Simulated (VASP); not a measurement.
Input of a VASP 6.6.1 run:

Contents of INCAR:

```
SYSTEM = Li3Ga
  PREC = Accurate
  ENCUT = 520
  EDIFF = 1E-6
  ISMEAR = 0
  SIGMA = 0.1
  LREAL = .False.
  LASPH = .True.
  NELM = 100
  ALGO = Normal
  ISIF = 2
  LWAVE = .False.
  LCHARG = .False.
  GGA = PS
  NBANDS = 19
```

The input KPOINTS:

```
regular mesh
0
Gamma
  4 4 4
  0 0 0
```

Contents of POSCAR:

```
Li3Ga
1.0
    4.7210316267      0.0000000000      0.0000000000
    0.0000000000      4.7210316267      0.0000000000
    0.0000000000      0.0000000000      4.7210316267
Li Ga
3 1
Direct
    0.5000000000      0.0000000000      0.5000000000
    0.0000000000      0.5000000000      0.5000000000
    0.5000000000      0.5000000000      0.0000000000
    0.0000000000      0.0000000000      0.0000000000
```

Potentials or basis: VASP PAW PBE potentials, release 64 (Li_sv, Ga_d).

The run is started by

```sh
$ cat potpaw_PBE.64/Li_sv/POTCAR potpaw_PBE.64/Ga_d/POTCAR > POTCAR
$ mpirun -np 1 vasp_std > vasp.out
```

Problem. What does it give for the band gap on the k mesh?

Solution. None (metal or under the smearing width).

Run time: the PBEsol single point behind this (4 atoms in its input) took 9.7 s (wall time) on one MPI rank of Intel Xeon 6975P-C (Granite Rapids). The host was shared, so the time is rough.
